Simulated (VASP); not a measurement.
# Zr2P (P4_2/mnm) in VASP: further runs

The runs below take Zr2P through relaxation of cell and atoms, single point, with PBEsol.

All numbers are computed with VASP 6.6.1; they aren't measurements. Logs are shortened: lines on timing, memory, paths and dates and some standing lists are left out, and cuts for length are marked.

### Step 1. The cell of the first run

Symmetry: P4_2/mnm, No. 136, tetragonal system. The conventional cell has a = 5.952 Å, b = 5.952 Å, c = 3.643 Å, α = 90.00°, β = 90.00°, γ = 90.00°. Within 3.3 Å of Zr (site symmetry m2m) lie 3 P at 2.48 to 2.51 Å. Within 3.3 Å of P (site symmetry mmm) lie 6 Zr at 2.48 to 2.51 Å.

### Step 2. Relaxation of cell and atoms, PBEsol

INCAR

```
SYSTEM = Zr2P
  PREC = Accurate
  ENCUT = 600
  EDIFF = 1E-6
  ISMEAR = 0
  SIGMA = 0.1
  LREAL = .FALSE.
  LASPH = .TRUE.
  NELM = 60
  ALGO = Normal
  ISIF = 3
  LWAVE = .FALSE.
  LCHARG = .FALSE.
  GGA = PS
  IBRION = 2
  NSW = 80
  EDIFFG = -0.01
```

KPOINTS

```
regular mesh
0
G
  6 6 10
  0 0 0
```

POSCAR

```
Zr2P
1.0
    5.9521712792      0.0000000000      0.0000000000
    0.0000000000      5.9521712792      0.0000000000
    0.0000000000      0.0000000000      3.6434910987
Zr P
4 2
Direct
    0.2949445569      0.2949445569      0.0000000000
    0.7050554431      0.7050554431      0.0000000000
    0.7949445569      0.2050554431      0.5000000000
    0.2050554431      0.7949445569      0.5000000000
    0.0000000000      0.0000000000      0.0000000000
    0.5000000000      0.5000000000      0.5000000000
```

Potentials or basis: VASP PAW PBE potentials, release 64 (Zr_sv, P).

Command:

```console
> cat potpaw_PBE.64/Zr_sv/POTCAR potpaw_PBE.64/P/POTCAR > POTCAR
> mpirun -np 1 vasp_std > vasp.out
```

OUTCAR:

```text
SYSTEM = Zr2P
   PREC = Accurate
   ENCUT = 600
   EDIFF = 1E-6
   ISMEAR = 0
   LREAL = .FALSE.
   LASPH = .TRUE.
   NELM = 60
   ISIF = 3
   GGA = PS
   IBRION = 2
   NSW = 80
   EDIFFG = -0.01

 ion  position               nearest neighbor table
   1  0.295  0.295  0.000-   5 2.48   6 2.51   6 2.51   2 3.45   4 3.53   3 3.53   4 3.53   3 3.53
                             4 3.53   4 3.53   3 3.53   3 3.53
   2  0.705  0.705  0.000-   5 2.48   6 2.51   6 2.51   1 3.45   4 3.53   3 3.53   4 3.53   3 3.53
                             3 3.53   3 3.53   4 3.53   4 3.53
   3  0.795  0.205  0.500-   6 2.48   5 2.51   5 2.51   4 3.45   1 3.53   1 3.53   2 3.53   2 3.53
                             2 3.53   2 3.53   1 3.53   1 3.53
   4  0.205  0.795  0.500-   6 2.48   5 2.51   5 2.51   3 3.45   1 3.53   1 3.53   2 3.53   2 3.53
                             1 3.53   1 3.53   2 3.53   2 3.53
   5  0.000  0.000  0.000-   1 2.48   2 2.48   3 2.51   4 2.51   3 2.51   4 2.51
   6  0.500  0.500  0.500-   3 2.48   4 2.48   1 2.51   2 2.51   1 2.51   2 2.51

  LATTYP: Found a simple tetragonal cell.
 ALAT       =     5.9521712792
 C/A-ratio  =     0.6121280669

  Lattice vectors:

 A1 = (   5.9521712792,   0.0000000000,   0.0000000000)
 A2 = (   0.0000000000,   5.9521712792,   0.0000000000)
 A3 = (   0.0000000000,   0.0000000000,   3.6434910987)

Analysis of symmetry for initial positions (statically):
=====================================================================
 Subroutine PRICEL returns:
 Original cell was already a primitive cell.

 Routine SETGRP: Setting up the symmetry group for a
 simple tetragonal supercell.

 Subroutine GETGRP returns: Found 16 space group operations
 (whereof  8 operations were pure point group operations)
 out of a pool of 16 trial point group operations.

The static configuration has the point symmetry D_2h.
 The point group associated with its full space group is D_4h.

Analysis of symmetry for dynamics (positions and initial velocities):
=====================================================================
 Subroutine PRICEL returns:
 Original cell was already a primitive cell.

 Routine SETGRP: Setting up the symmetry group for a
 simple tetragonal supercell.

 Subroutine GETGRP returns: Found 16 space group operations
 (whereof  8 operations were pure point group operations)
 out of a pool of 16 trial point group operations.

The dynamic configuration has the point symmetry D_2h.
 The point group associated with its full space group is D_4h.

 Subroutine INISYM returns: Found 16 space group operations
 (whereof  8 operations are pure point group operations),
 and found     1 'primitive' translations

----------------------------------------------------------------------------------------

                                     Primitive cell

  volume of cell :     129.0829

  direct lattice vectors                    reciprocal lattice vectors
     5.952171279  0.000000000  0.000000000     0.168005918  0.000000000  0.000000000
     0.000000000  5.952171279  0.000000000     0.000000000  0.168005918  0.000000000
     0.000000000  0.000000000  3.643491099     0.000000000  0.000000000  0.274462040

  length of vectors
     5.952171279  5.952171279  3.643491099     0.168005918  0.168005918  0.274462040

  position of ions in fractional coordinates (direct lattice)
     0.294944557  0.294944557  0.000000000
     0.705055443  0.705055443  0.000000000
     0.794944557  0.205055443  0.500000000
     0.205055443  0.794944557  0.500000000
     0.000000000  0.000000000  0.000000000
     0.500000000  0.500000000  0.500000000

  ion indices of the primitive-cell ions
   primitive index   ion index
                 1           1
                 2           2
                 3           3
                 4           4
                 5           5
                 6           6

----------------------------------------------------------------------------------------

 KPOINTS: regular mesh

Automatic generation of k-mesh.
 Grid dimensions read from file:
 generate k-points for:    6    6   10

 Generating k-lattice:

  Cartesian coordinates                     Fractional coordinates (reciprocal lattice)
     0.028000986  0.000000000  0.000000000     0.166666667  0.000000000  0.000000000
     0.000000000  0.028000986  0.000000000     0.000000000  0.166666667  0.000000000
     0.000000000  0.000000000  0.027446204     0.000000000  0.000000000  0.100000000

  Length of vectors
     0.028000986  0.028000986  0.027446204

  Shift w.r.t. Gamma in fractional coordinates (k-lattice)
     0.000000000  0.000000000  0.000000000

 Subroutine IBZKPT returns following result:
 ===========================================

 Found     60 irreducible k-points:

 Following reciprocal coordinates:
            Coordinates               Weight
  0.000000  0.000000  0.000000      1.000000
  0.166667  0.000000  0.000000      4.000000
  0.333333  0.000000  0.000000      4.000000
  0.500000  0.000000  0.000000      2.000000
  0.166667  0.166667  0.000000      4.000000
  0.333333  0.166667  0.000000      8.000000
[... 16 lines left out ...]
  0.333333  0.000000  0.200000      8.000000
  0.500000  0.000000  0.200000      4.000000
 [... further k-points ...]
   k-points           NKPTS =     60   k-points in BZ     NKDIM =     60   number of bands    NBANDS=     34
   number of dos      NEDOS =    301   number of ions     NIONS =      6
   total plane-waves  NPLWV =  69120
   dimension x,y,z NGX =    48 NGY =   48 NGZ =   30
   dimension x,y,z NGXF=    96 NGYF=   96 NGZF=   60
   ions per type =               4   2
   NGX,Y,Z   is equivalent  to a cutoff of  13.41, 13.41, 13.69 a.u.
   NGXF,Y,Z  is equivalent  to a cutoff of  26.81, 26.81, 27.38 a.u.
 SYSTEM =  Zr2P
   PREC   = accura    normal or accurate (medium, high low for compatibility)
   ISTART =      0    job   : 0-new  1-cont  2-samecut
   ICHARG =      2    charge: 1-file 2-atom 10-const
   ISPIN  =      1    spin polarized calculation?
   LNONCOLLINEAR =      F non collinear calculations
   LSORBIT =      F    spin-orbit coupling
   LASPH  =      T    aspherical Exc in radial PAW
   ENCUT  =  600.0 eV  44.10 Ry    6.64 a.u.  11.89 11.89  7.28*2*pi/ulx,y,z
   NELM   =     60;   NELMIN=  2; NELMDL= -5     # of ELM steps
   EDIFF  = 0.1E-05   stopping-criterion for ELM
   LREAL  =      F    real-space projection
   EDIFFG = -.1E-01   stopping-criterion for IOM
   NSW    =     80    number of steps for IOM
   IBRION =      2    ionic relax: 0-MD 1-quasi-New 2-CG
   NFREE  =      1    steps in history (QN), initial steepest desc. (CG)
   ISIF   =      3    stress and relaxation
   ISYM   =      2    0-nonsym 1-usesym 2-fastsym
   POTIM  = 0.5000    time-step for ionic-motion
   TEBEG  =    0.0;   TEEND  =   0.0 temperature during run
   PSTRESS=    0.0 pullay stress
   NELECT =      58.0000    total number of electrons
   NUPDOWN=      -1.0000    fix difference up-down
   EMIN   =  10.00;   EMAX   =-10.00  energy-range for DOS
   EFERMI =   0.00;   METHOD = LEGACY
   ISMEAR =     0;   SIGMA  =   0.10  broadening in eV -4-tet -1-fermi 0-gaus
   EFERMI_NEDOS =   21; number of points for ismear=-14 and -15
   IALGO  =     38    algorithm
   IMIX   =      4    mixing-type and parameters
     AMIX     =   0.40;   BMIX     =  1.00
     AMIX_MAG =   1.60;   BMIX_MAG =  1.00
  volume/ion in A,a.u.               =      21.51       145.18
  Fermi-wavevector in a.u.,A,eV,Ry     =   1.253895  2.369519 21.391810  1.572254
  Thomas-Fermi vector in A             =   2.387726
   LORBIT       =      0    0 simple, 1 ext, 2 COOP (PROOUT), +10 PAW based schemes
   GGA     = PS    functional components
   LHFCALC =     F    Hartree Fock is set to
   AEXX    =    0.0000 exact exchange contribution
   IVDW    =     0    specifies the selected vdW correction
   LEPSILON=     F    determine dielectric tensor
   LRPA    =     F    only Hartree local field effects (RPA)
 conjugate gradient relaxation of ions
 non-spin polarized calculation
 Gauss-broadening in eV      SIGMA  =   0.10
  energy-cutoff  :      600.00
  volume of cell :      129.08
 maximum number of plane-waves:      4368
 NGX is ok and might be reduce to    48
   NGX = 23   NGY = 23   NGZ = 15

--------------------------------------- Ionic step        1  -------------------------------------------

 number of electron      58.0000000 magnetization

 Free energy of the ion-electron system (eV)
  ---------------------------------------------------
  ext. energy  EPLUGINS =         0.00000000
  ---------------------------------------------------
  free energy    TOTEN  =       -53.00819095 eV

  energy without entropy =      -52.98851882  energy(sigma->0) =      -52.99835489

------------------------ aborting loop because EDIFF is reached ----------------------------------------

  FORCE on cell =-STRESS in cart. coord.  units (eV):
  Direction    XX          YY          ZZ          XY          YZ          ZX
  --------------------------------------------------------------------------------------
  -------------------------------------------------------------------------------------
  Total       -0.0575087     -0.0575087      0.5779317     -0.0000000      0.0000000      0.0000000
  in kB       -0.7137986     -0.7137986      7.1732929     -0.0000000      0.0000000      0.0000000
  external PRESSURE =       1.9152319 kB  Pullay stress =       0.0000000 kB
[... 185 lines left out ...]
  energy  without entropy=      -52.9915157602  energy(sigma->0) =      -53.00135364

--------------------------------------- Ionic step        6  -------------------------------------------

 number of electron      58.0000000 magnetization

 Free energy of the ion-electron system (eV)
  ---------------------------------------------------
  ext. energy  EPLUGINS =         0.00000000
  ---------------------------------------------------
  free energy    TOTEN  =       -53.01124316 eV

  energy without entropy =      -52.99154737  energy(sigma->0) =      -53.00139526

 E-fermi :   8.0731     XC(G=0): -10.8457

 val. band max:        8.0638389560   @ k =   0.1667   0.0000   0.0000
 cond. band min:       8.0742454903   @ k =   0.0000   0.0000   0.1000
 fundamental gap:      0.0104065343
 Fermi energy:         8.0731175949

 k-point     1 :       0.0000    0.0000    0.0000
  band No.  band energies     occupation
      1     -40.7618      2.00000
      2     -40.7180      2.00000
      3     -40.7180      2.00000
      4     -40.7010      2.00000
      5     -19.2540      2.00000
      6     -18.9370      2.00000
[... 877 lines left out ...]
     33       9.6412      0.00000
     34       9.6412      0.00000

 [... further k-points ...]

------------------------ aborting loop because EDIFF is reached ----------------------------------------

  FORCE on cell =-STRESS in cart. coord.  units (eV):
  Direction    XX          YY          ZZ          XY          YZ          ZX
  --------------------------------------------------------------------------------------
  -------------------------------------------------------------------------------------
  Total        0.0237797      0.0237797     -0.0020113      0.0000000      0.0000000      0.0000000
  in kB        0.2945940      0.2945940     -0.0249175      0.0000000      0.0000000      0.0000000
  external PRESSURE =       0.1880901 kB  Pullay stress =       0.0000000 kB
[... 21 lines left out ...]
  FREE ENERGIE OF THE ION-ELECTRON SYSTEM (eV)
  ---------------------------------------------------
  free  energy   TOTEN  =       -53.0112431589 eV

  energy  without entropy=      -52.9915473659  energy(sigma->0) =      -53.00139526

 reached required accuracy - stopping structural energy minimisation
```

Wall time 34 min (1 thread of Intel Xeon 8259CL, shared host); peak memory 0.4 GiB.

Results:

```yaml
Free_energy: -53.0112 eV
Relaxed_volume: 21.55 Å³/atom
Relaxed_cell: a = 5.938 Å, b = 5.938 Å, c = 3.667 Å, α = 90.00°, β = 90.00°, γ = 90.00°
Space_group_after_relaxing_to_0.1_Å: P4_2/mnm (No. 136)
Energy_gained_by_relaxing: 0.5 meV/atom
Ionic_steps: 6
Pressure_after_relaxing: 0.0 GPa
Band_gap_on_the_k_mesh: zero (bands 29 and 30 overlap by 1.72 eV)
```

Step by step:
```csv
step,energy change (eV),largest force (eV/Å),pressure (GPa),volume (Å³)
1,0.0000,0.0642,0.19,129.08
2,-0.0020,0.0587,-0.26,129.56
3,-0.0021,0.0574,-0.34,129.65
4,-0.0030,0.0108,0.10,129.22
5,-0.0030,0.0186,0.03,129.29
6,-0.0031,0.0005,0.02,129.33
```

Final structure:
```
Zr P
1.0
     5.93848    0.00000    0.00000
     0.00000    5.93848    0.00000
     0.00000    0.00000    3.66726
Zr P
4 2
Cartesian
  1.7572 1.7572 3.6673
  4.1812 4.1812 0.0000
  4.7265 1.2120 1.8336
  1.2120 4.7265 1.8336
  5.9385 0.0000 0.0000
  2.9692 2.9692 1.8336
```

Caveat: the PAW data sets were made with another functional, which shifts forces and pressure a little.

### Step 3. Single point, PBEsol

INCAR

```
ALGO = Normal ; EDIFF = 1E-7
ENCUT = 520 ; GGA = PS
ISIF = 2 ; ISMEAR = 0
LASPH = True ; LCHARG = True
LELF = True ; LREAL = False
LVHAR = True ; LWAVE = False
NBANDS = 38 ; NELM = 60
PREC = Accurate ; SIGMA = 0.1
```

KPOINTS

```
k-points
0
Gamma
  6 6 10
```

POSCAR

```
Zr2P
1.0
    5.9360529014      0.0000000000      0.0000000000
    0.0000000000      5.9360529014      0.0000000000
    0.0000000000      0.0000000000      3.6656912486
Zr P
4 2
Direct
    0.2959012901      0.2959012901      0.0000000000
    0.7040987099      0.7040987099      0.0000000000
    0.7959012901      0.2040987099      0.5000000000
    0.2040987099      0.7959012901      0.5000000000
    0.0000000000      0.0000000000      0.0000000000
    0.5000000000      0.5000000000      0.5000000000
```

Potentials or basis: VASP PAW PBE potentials, release 64 (Zr_sv, P).

Command:

```console
> cat potpaw_PBE.64/Zr_sv/POTCAR potpaw_PBE.64/P/POTCAR > POTCAR
> mpirun -np 1 vasp_std > vasp.out
```

It took 3.9 min on 1 thread of Intel Xeon Platinum 8488C (Sapphire Rapids), shared host; peak memory 0.37 GiB.

Results (log left out):

- Free energy: -53.0106 eV
- Pressure: 0.1 GPa
- Band gap on the k mesh: zero (bands 29 and 30 overlap by 1.73 eV)

Levels at points of the mesh, in eV from the Fermi level:
```
           k point  band 25  band 26  band 27  band 28  band 29  band 30  band 31  band 32  band 33  band 34
(0.00, 0.00, 0.00)    -1.90    -1.88    -0.20     0.03     0.33     0.33     0.48     0.65     0.81     1.51
(0.50, 0.00, 0.00)    -1.64    -1.64    -0.73    -0.73     1.03     1.03     1.07     1.07     1.49     1.49
(0.50, 0.50, 0.00)    -1.37    -1.37    -0.75    -0.75     0.57     0.57     0.64     0.64     1.34     1.34
(0.00, 0.00, 0.50)    -1.33    -1.33    -1.04    -1.04    -0.70    -0.70     1.95     1.95     2.23     2.23
(0.50, 0.00, 0.50)    -1.53    -1.53    -1.07    -1.07    -0.31    -0.31     1.77     1.77     2.18     2.18
(0.50, 0.50, 0.50)    -0.82    -0.82    -0.82    -0.82    -0.57    -0.57     0.86     0.86     2.39     2.39
```

Caveat: the PAW data sets were made with another functional, which shifts forces and pressure a little.
